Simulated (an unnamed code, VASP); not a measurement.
**Si5C91 (regrown after partial melting: C with 5 % Si on C sites, (111)): VASP beside the unnamed code**

Wanted: the spread between two codes on one cell, functional and k mesh. The cell is taken from a series of runs on this material, whose earlier steps may have relaxed, scaled, displaced or heated it; both programs get it as it stands.

Program: the unnamed code. Level of theory: plane waves, with VASP 6.6.1 beside it; PBE. Results are calculated unless marked as measured.

## (1) Set-up

The cell holds 192 atoms: 10 Si and 182 C. Its edges and angles: a = 10.086 Å, b = 8.735 Å, c = 12.789 Å, α = 90.0°, β = 90.0°, γ = 90.0°. It derives from C (diamond C). As first built, before any earlier steps moved the atoms or strained the cell (in the runner's words): A 2 x 1 x 2 block of diamond C (a = 3.566 A), 5 % of C replaced at random by Si with its (111) planes normal to z; the lower 50 % held fixed, the rest melted at 8000 K for 10 ps and cooled to 300 K at 50 K/ps with the Tersoff potential (Tersoff, Phys. Rev. B 39, 5566 (1989)); then all atoms free for 10 ps at 300 K, the cell's length along z at zero stress. . The structure's axis is c.

## (2) the unnamed code: single point, PBE

The unnamed code runs on its default PAW (the set named soft_2) files.

With cell and atoms fixed, the geometry can't cause a difference; cores, projectors, grids and the points listed under the comparison can.

Contents of input.yaml:

```yaml
crystal:
  lattice:
    - [10.08617, 0.0, 0.0]
    - [0.0, 8.73488, 0.0]
    - [0.0, 0.0, 12.78879]
  atoms:
    - { symbol: Si, position: [0.95674, 0.11942, 0.02883] }
    - { symbol: Si, position: [0.95793, 0.10518, 0.18653] }
    - { symbol: C, position: [0.33651, 0.02316, 0.22135] }
    - { symbol: C, position: [0.33326, 0.02439, 0.34229] }
    - { symbol: C, position: [0.09761, 0.01154, 0.22308] }
    - { symbol: C, position: [0.08963, 0.02251, 0.34327] }
    - { symbol: C, position: [0.95352, 0.29462, 0.22293] }
    - { symbol: C, position: [0.95712, 0.27665, 0.3442] }
    - { symbol: C, position: [0.21139, 0.60813, 0.04696] }
    - { symbol: C, position: [0.2092, 0.61264, 0.17309] }
    - { symbol: C, position: [0.07703, 0.53729, 0.21488] }
    - { symbol: C, position: [0.08011, 0.53044, 0.33631] }
    - { symbol: C, position: [0.33706, 0.5335, 0.21765] }
    - { symbol: C, position: [0.33195, 0.5261, 0.33561] }
    - { symbol: C, position: [0.20846, 0.76994, 0.21558] }
    - { symbol: C, position: [0.20773, 0.77364, 0.33728] }
    - { symbol: Si, position: [0.20975, 0.27758, 0.21951] }
    - { symbol: C, position: [0.20711, 0.2716, 0.35147] }
    - { symbol: C, position: [0.0846, 0.18695, 0.38333] }
    - { symbol: C, position: [0.08096, 0.19048, 0.50381] }
    - { symbol: C, position: [0.33324, 0.18805, 0.38656] }
    - { symbol: C, position: [0.334, 0.18762, 0.50546] }
    - { symbol: C, position: [0.20862, 0.44718, 0.3782] }
    - { symbol: C, position: [0.21089, 0.44565, 0.49782] }
    - { symbol: C, position: [0.95909, 0.78129, 0.21767] }
    - { symbol: C, position: [0.96023, 0.77956, 0.34074] }
    - { symbol: C, position: [0.3332, 0.68616, 0.37477] }
    - { symbol: C, position: [0.34019, 0.69183, 0.49492] }
    - { symbol: C, position: [0.08575, 0.69256, 0.37858] }
    - { symbol: C, position: [0.09097, 0.69639, 0.50186] }
[... 156 atom lines left out ...]
    - { symbol: C, position: [0.5861, 0.86123, 0.54424] }
    - { symbol: C, position: [0.58802, 0.86245, 0.66792] }
    - { symbol: C, position: [0.84125, 0.85634, 0.54286] }
    - { symbol: C, position: [0.95321, 0.78065, 0.71826] }
    - { symbol: C, position: [0.70907, 0.11393, 0.54643] }
    - { symbol: C, position: [0.70643, 0.10925, 0.66729] }
kpoints:
  mp_grid: { grid: [1, 2, 1] }
hamiltonian:
  xc: pbe
scf:
  occupations: { method: gaussian, width: 0.025 }
output:
  forces: true
  stress: true
  populations: intrinsic
  dos:
    method: { smearing: { sigma: 0.1 } }
    de: 0.1
    projected: { site_lists: { C: [C], Si: [Si] } }
  eigenvalues: true
  write_density: true
  write_potential: true
  volumetric_format: npy
```

Command:

```
dft run input.yaml --threads 4 --pin off --max-ram 8192MiB --backend cpu --events-out ev --progress --plain --runs-dir out
```

Numbers of over 12 decimals in the logs are rounded to 6 here.

The log of the run:

```text
Engine: dft, aarch64-unknown-linux-gnu
Pseudopotentials: kind: paw
Pseudopotential: Si, paw, valence charge 4, recommended cutoff 420 eV (normal), Si.paw
Pseudopotential: C, paw, valence charge 4, recommended cutoff 420 eV (normal), C.paw
Functional definition: PBE
  parameter kappa = 0.804
  parameter beta = 0.066725
  exchange = pbe_x(kappa = kappa, mu = beta*pi^2/3)
  correlation = pbe_c(beta = beta)
Crystal: 192 atoms, lattice volume = 1126.711 Å³
Basis set: ecut = 420 eV, 22063 PW (Γ), exchange–correlation on 144×120×180 points (8 copies of the dense FFT grid, shifted against one another)
Bands: 576, of which v1, the nominal top of the filled ones, is band 384 counted from 1 (383 counted from 0)
Symmetry: 1 space group operations
Space group: P1 (ITA 1), of the structure as read, at distance tolerance 1.0e-4 Å
k-points: 2
Non-local potential: Si, projectors of the file, l = 0: 2, l = 1: 2, l = 2: 2
Non-local potential: C, projectors of the file, l = 0: 2, l = 1: 2, l = 2: 1
PAW form: soft (Blöchl's): semilocal exchange-correlation on the pseudo side does not see the compensation charge
PAW one-centre angular grid: Si, 110 points (default); XC on 64 Gauss nodes
PAW one-centre angular grid: C, 110 points (default); XC on 64 Gauss nodes
Initial density: superposition of atomic densities (neutral atoms: chi_scale 0, normalization atom), corrected by the library's trained network
Initial wavefunctions: pseudopotential atomic-orbital guess
Functional: x = pbe(κ = 0.804, μ = 0.219515), c = pbe(β = 0.066725)
SCF iter   1: F=—  HF=-51944.343047 eV  |F-HF|=—  |Δ(HF+E_count)|=         —  Δρ=1.03e-2  dr2=3.09e0  ethr=1.77e-3  ⟨swp⟩=7.0  Hψ=4676  notcnv=0  defer=356
preconditioner: auto → Resta (q_TF=auto, 2.559 Å⁻¹)  ε∞=4.5  [insulator: Δε(μ)=0.198 eV  Ē_g=16.360 eV  σ=0.025 eV  W_gap=1.00  n_scr=332 (ndim 8)  ℏωp=30.7 eV  f_vac=0.000  D(μ)=0.00/eV (n_scr^D=0)  ε∞_Penn≈4.5]
SCF iter   2: F=—  HF=-51943.922046 eV  |F-HF|=—  |Δ(HF+E_count)|=   4.21e-1  Δρ=5.04e-3  dr2=5.79e-1  ethr=4.02e-4  ⟨swp⟩=2.0  Hψ=1339  notcnv=0  defer=374
SCF iter   3: F=—  HF=-51943.799482 eV  |F-HF|=—  |Δ(HF+E_count)|=   1.23e-1  Δρ=1.64e-3  dr2=7.23e-2  ethr=7.54e-5  ⟨swp⟩=3.0  Hψ=1244  notcnv=0  defer=375
SCF iter   4: F=—  HF=-51943.792922 eV  |F-HF|=—  |Δ(HF+E_count)|=   6.56e-3  Δρ=5.70e-4  dr2=9.15e-3  ethr=9.42e-6  ⟨swp⟩=2.0  Hψ=799  notcnv=0  defer=375
SCF iter   5: F=—  HF=-51943.791874 eV  |F-HF|=—  |Δ(HF+E_count)|=   1.05e-3  Δρ=2.06e-4  dr2=1.36e-3  ethr=1.19e-6  ⟨swp⟩=3.0  Hψ=1385  notcnv=0  defer=375
SCF iter   6: F=—  HF=-51943.791778 eV  |F-HF|=—  |Δ(HF+E_count)|=   9.60e-5  Δρ=4.63e-5  dr2=8.34e-5  ethr=1.78e-7  ⟨swp⟩=2.0  Hψ=788  notcnv=0  defer=375
SCF iter   7: F=—  HF=-51943.791476 eV  |F-HF|=—  |Δ(HF+E_count)|=   3.02e-4  Δρ=2.07e-5  dr2=1.29e-5  ethr=1.09e-8  ⟨swp⟩=2.0  Hψ=1324  notcnv=0  defer=375
SCF iter   8: F=—  HF=-51943.791475 eV  |F-HF|=—  |Δ(HF+E_count)|=   1.01e-6  Δρ=3.26e-6  dr2=2.55e-7  ethr=1.68e-9  ⟨swp⟩=2.0  Hψ=1138  notcnv=0  defer=375
SCF iter   9: F=-51943.791475 eV  HF=-51943.791475 eV  |F-HF|=2.92e-9  |Δ(HF+E_count)|=   2.61e-8  Δρ=5.82e-7  dr2=5.28e-9  ethr=1.30e-11  ⟨swp⟩=19.0  Hψ=9513  notcnv=0
SCF 1 converged in 9 iterations: F = -51943.791475 eV  dr2 = 5.28e-9
  greatest PAW one-centre occupation: 0.729 electrons in one spin orbital (limit 2), on the Si atom at site 1 (counted from 0), in its partial waves of l = 0
SCF converged after 9 iterations
Free energy (F): -51943.791475 eV
Harris-Foulkes:  -51943.791475 eV  (|F-HF|=2.92e-9)
Internal energy: -51943.791475 eV  (E = F + TS)
E sigma→0 (E₀):  -51943.791475 eV
Fermi energy:    14.393956 eV
--- Per-component energies (eV) ---
  E_band       = 3630.503450
  E_kinetic    = 17444.019196
  E_local      = -12434.080488  (includes V_loc(G=0)·N_el)
  E_nonlocal   = 5178.994580
  E_hartree    = 3134.562871
  E_xc         = -9492.537555
  E_vxc        = -11571.331274  (∫ρ·V_xc dr)
  E_paw        = -23205.014770  (= ΣΔE_a)
  E_vpaw       = -1256.226220  (= ΣTr[D̂ρ^β])
  E_aug_tail   = 0.001585  (compensation charges beyond the density's cutoff)
  E_ewald      = -32569.736895
  E_smearing   = -0.000000  (= −TS)
  E_closure    = 0.000000  (closes the sum)
  Σ components = -51943.791475   (vs F -51943.791475, Δ=0.00e0)
--- Forces (eV/Å), atoms counted from 1 ---
  atom   1  Si     1.14754566    -1.36578071     0.35611799
  atom   2  Si    -0.45598789     1.06378153    -0.26174476
  atom   3  C      0.57694390    -1.14545850    -0.51044122
  atom   4  C      1.00254916     0.00447319     0.35224318
  atom   5  C      0.94430662    -0.54729631     0.51793332
  atom   6  C     -0.99998399    -0.75132096    -0.12734342
  atom   7  C     -0.61380892     1.37153530    -0.21291958
  atom   8  C     -0.40338477     0.84900481    -0.73506419
  atom   9  C     -1.37232452     0.38188389     0.28057180
[...]
--- intrinsic populations: 192 sites ---
  site symbol       q [e]
     0     Si      3.1227
     1     Si      3.0726
     2      C      3.9951
     3      C      4.0022
     4      C      4.3030
     5      C      3.9971
     6      C      4.2976
     7      C      4.0075
     8      C      4.0007
     9      C      4.0058
    10      C      3.9904
    11      C      4.0050
    12      C      3.9928
    13      C      4.0021
    14      C      3.9957
    15      C      4.0051
    16     Si      2.7654
    17      C      4.3173
    18      C      3.9989
    19      C      3.9957
    20      C      3.9951
    21      C      3.9970
    22      C      3.9981
    23      C      3.9836
[...]
184      C      3.9940
   185     Si      2.7858
   186      C      4.0010
   187      C      3.9928
   188      C      3.9975
   189      C      4.3042
   190      C      3.9992
   191      C      4.0017
  spilling = 0.000000 (of n_electrons = 768.000000)
```

Wall time 3.5 min (4 threads of Arm Neoverse N1, shared host); peak memory 6 GiB.

## (3) VASP: single point, PBE

The same cell, functional, mesh and smearing now go to VASP, with its own data sets.

Lines of VASP's logs that name or quote its potential files are left out.

Contents of INCAR:

```
SYSTEM = Si5C91
PREC = Accurate
ENCUT = 600
EDIFF = 1E-06
NELM = 120
ISMEAR = 0
SIGMA = 0.025
LREAL = Auto
ALGO = Normal
GGA = PE
NBANDS = 518
LORBIT = 11
LWAVE = .FALSE.
LCHARG = .FALSE.
ISIF = 2
LASPH = .TRUE.
GGA_COMPAT = .FALSE.
EFERMI = MIDGAP
```

Contents of POSCAR:

```
Si5C91
1.0
   10.0861700000      0.0000000000      0.0000000000
    0.0000000000      8.7348800000      0.0000000000
    0.0000000000      0.0000000000     12.7887900000
Si C
10 182
Direct
    0.9567400000      0.1194200000      0.0288300000
    0.9579300000      0.1051800000      0.1865300000
    0.2097500000      0.2775800000      0.2195100000
    0.3275600000      0.8523400000      0.6682200000
    0.1914200000      0.3158300000      0.7129100000
    0.0948200000      0.2109200000      0.8765500000
    0.3380300000      0.1943500000      0.8938800000
    0.9789000000      0.5861200000      0.6705700000
    0.4443900000      0.4494200000      0.8838200000
    0.7046200000      0.9395900000      0.0005400000
    0.3365100000      0.0231600000      0.2213500000
    0.3332600000      0.0243900000      0.3422900000
    0.0976100000      0.0115400000      0.2230800000
    0.0896300000      0.0225100000      0.3432700000
    0.9535200000      0.2946200000      0.2229300000
    0.9571200000      0.2766500000      0.3442000000
    0.2113900000      0.6081300000      0.0469600000
    0.2092000000      0.6126400000      0.1730900000
    0.0770300000      0.5372900000      0.2148800000
    0.0801100000      0.5304400000      0.3363100000
    0.3370600000      0.5335000000      0.2176500000
    0.3319500000      0.5261000000      0.3356100000
    0.2084600000      0.7699400000      0.2155800000
    0.2077300000      0.7736400000      0.3372800000
    0.2071100000      0.2716000000      0.3514700000
    0.0846000000      0.1869500000      0.3833300000
    0.0809600000      0.1904800000      0.5038100000
    0.3332400000      0.1880500000      0.3865600000
    0.3340000000      0.1876200000      0.5054600000
    0.2086200000      0.4471800000      0.3782000000
[... 156 atom lines left out ...]
    0.5861000000      0.8612300000      0.5442400000
    0.5880200000      0.8624500000      0.6679200000
    0.8412500000      0.8563400000      0.5428600000
    0.9532100000      0.7806500000      0.7182600000
    0.7090700000      0.1139300000      0.5464300000
    0.7064300000      0.1092500000      0.6672900000
```

Contents of KPOINTS:

```
Automatic mesh
0
Gamma
1 2 1
0 0 0
```

The projector-augmented-wave data sets are Si and C (PBE family, release 64).

Command:

```
export OMP_NUM_THREADS=3
mpirun -np 1 vasp_std
```

The log of the run:

```text
[banner, memory and clock lines left out]
running    1 mpi-ranks, on    1 nodes
[...]
Offloading initialized ...    1 GPUs detected
[...]
LDA part: xc-table for (Slater+PW92), standard interpolation
 POSCAR, INCAR and KPOINTS ok, starting setup
[...]
entering main loop
       N       E                     dE             d eps       ncg     rms          rms(c)
DAV:   1     0.282538215077E+04    0.28254E+04   -0.44348E+05  2072   0.163E+03
DAV:   2    -0.146698579446E+04   -0.42924E+04   -0.40536E+04  2508   0.302E+02
DAV:   3    -0.171966207163E+04   -0.25268E+03   -0.24920E+03  2560   0.672E+01
DAV:   4    -0.172521538836E+04   -0.55533E+01   -0.55239E+01  2584   0.986E+00
[...]
DAV:  16    -0.164817179072E+04    0.47399E-05   -0.80899E-05  2408   0.174E-02    0.159E-02
DAV:  17    -0.164817179203E+04   -0.13118E-05   -0.16313E-05  2504   0.664E-03    0.855E-03
DAV:  18    -0.164817179251E+04   -0.48021E-06   -0.41605E-06  2016   0.333E-03
   1 F= -.16481718E+04 E0= -.16481718E+04  d E =-.129266E-08
```

From OUTCAR (step 3):

```text
  FREE ENERGIE OF THE ION-ELECTRON SYSTEM (eV)
  ---------------------------------------------------
  free  energy   TOTEN  =     -1648.1717925133 eV

  energy  without entropy=    -1648.1717925120  energy(sigma->0) =    -1648.17179251

[... 1 further part left out ...]
```

The run ends at a pressure of 24.61 GPa, with forces up to 5.9 eV/Å.

## (4) Side by side

Known differences besides the potentials themselves: the cutoff is 420 eV in the unnamed code and 600 eV in VASP (PREC = Accurate, projectors in real space). Total energies have different zeros and are not compared.

Compared:

| quantity | unnamed code | VASP | difference |
| --- | --- | --- | --- |
| pressure (GPa) | 24.65 | 24.61 | +0.04 |
| gap on the k mesh (eV) | 0.201 | 0.201 | 0.000 |

Forces on 10 of the 192 atoms, those with the largest forces and the largest differences (eV/Å; atoms numbered as in POSCAR):

| atom | unnamed code x, y, z | VASP x, y, z |
| --- | --- | --- |
| Si7 | -1.132, 4.866, -3.119 | -1.137, 4.867, -3.124 |
| C42 | -1.252, 0.199, 3.245 | -1.264, 0.197, 3.242 |
| C43 | 3.224, 1.334, -0.494 | 3.200, 1.322, -0.478 |
| C102 | 0.356, 1.175, 1.681 | 0.365, 1.134, 1.696 |
| C113 | -1.680, -1.362, -0.032 | -1.752, -1.402, -0.015 |
| C122 | 1.315, -1.232, -2.935 | 1.317, -1.276, -2.924 |
| C134 | 2.158, 0.074, -2.820 | 2.130, 0.044, -2.821 |
| C139 | -1.814, -2.927, -1.321 | -1.818, -2.905, -1.317 |
| C144 | 1.143, -1.787, -0.119 | 1.191, -1.750, -0.130 |
| C154 | -1.292, -0.264, 4.211 | -1.307, -0.258, 4.243 |

The forces differ by 13 meV/Å r.m.s., which is 1.2 % of the r.m.s. force of 1.076 eV/Å (both taken over all components). A gap on the mesh is an upper bound, since the band edges may lie between its points.

## (5) What came out

```
r.m.s. force difference (single point, PBE) : 1.2 % of the r.m.s. force
```

**Reading.** The r.m.s. force difference is 1.2 % of the r.m.s. force (single point, PBE), within the 3 % picked in this series as the mark of a large difference. Such differences can come from data sets, numerical settings and the points named under the comparisons, not from the functional's error against experiment.

[Lines on the potential files, build, host, timing and source positions are cut from VASP's logs without a mark.]

[Logs are printed without paths, hosts, clocks, repeated set-up lines and the standing remarks that a program may print on its own settings, such as how far it seeks lower states.]

[Hosts, paths, dates, database ids (printed as entryN), source tags and the programs' standing remarks are cut or masked in the printed files.]

[VASP runs that did not converge can be left out without a line of their own.]
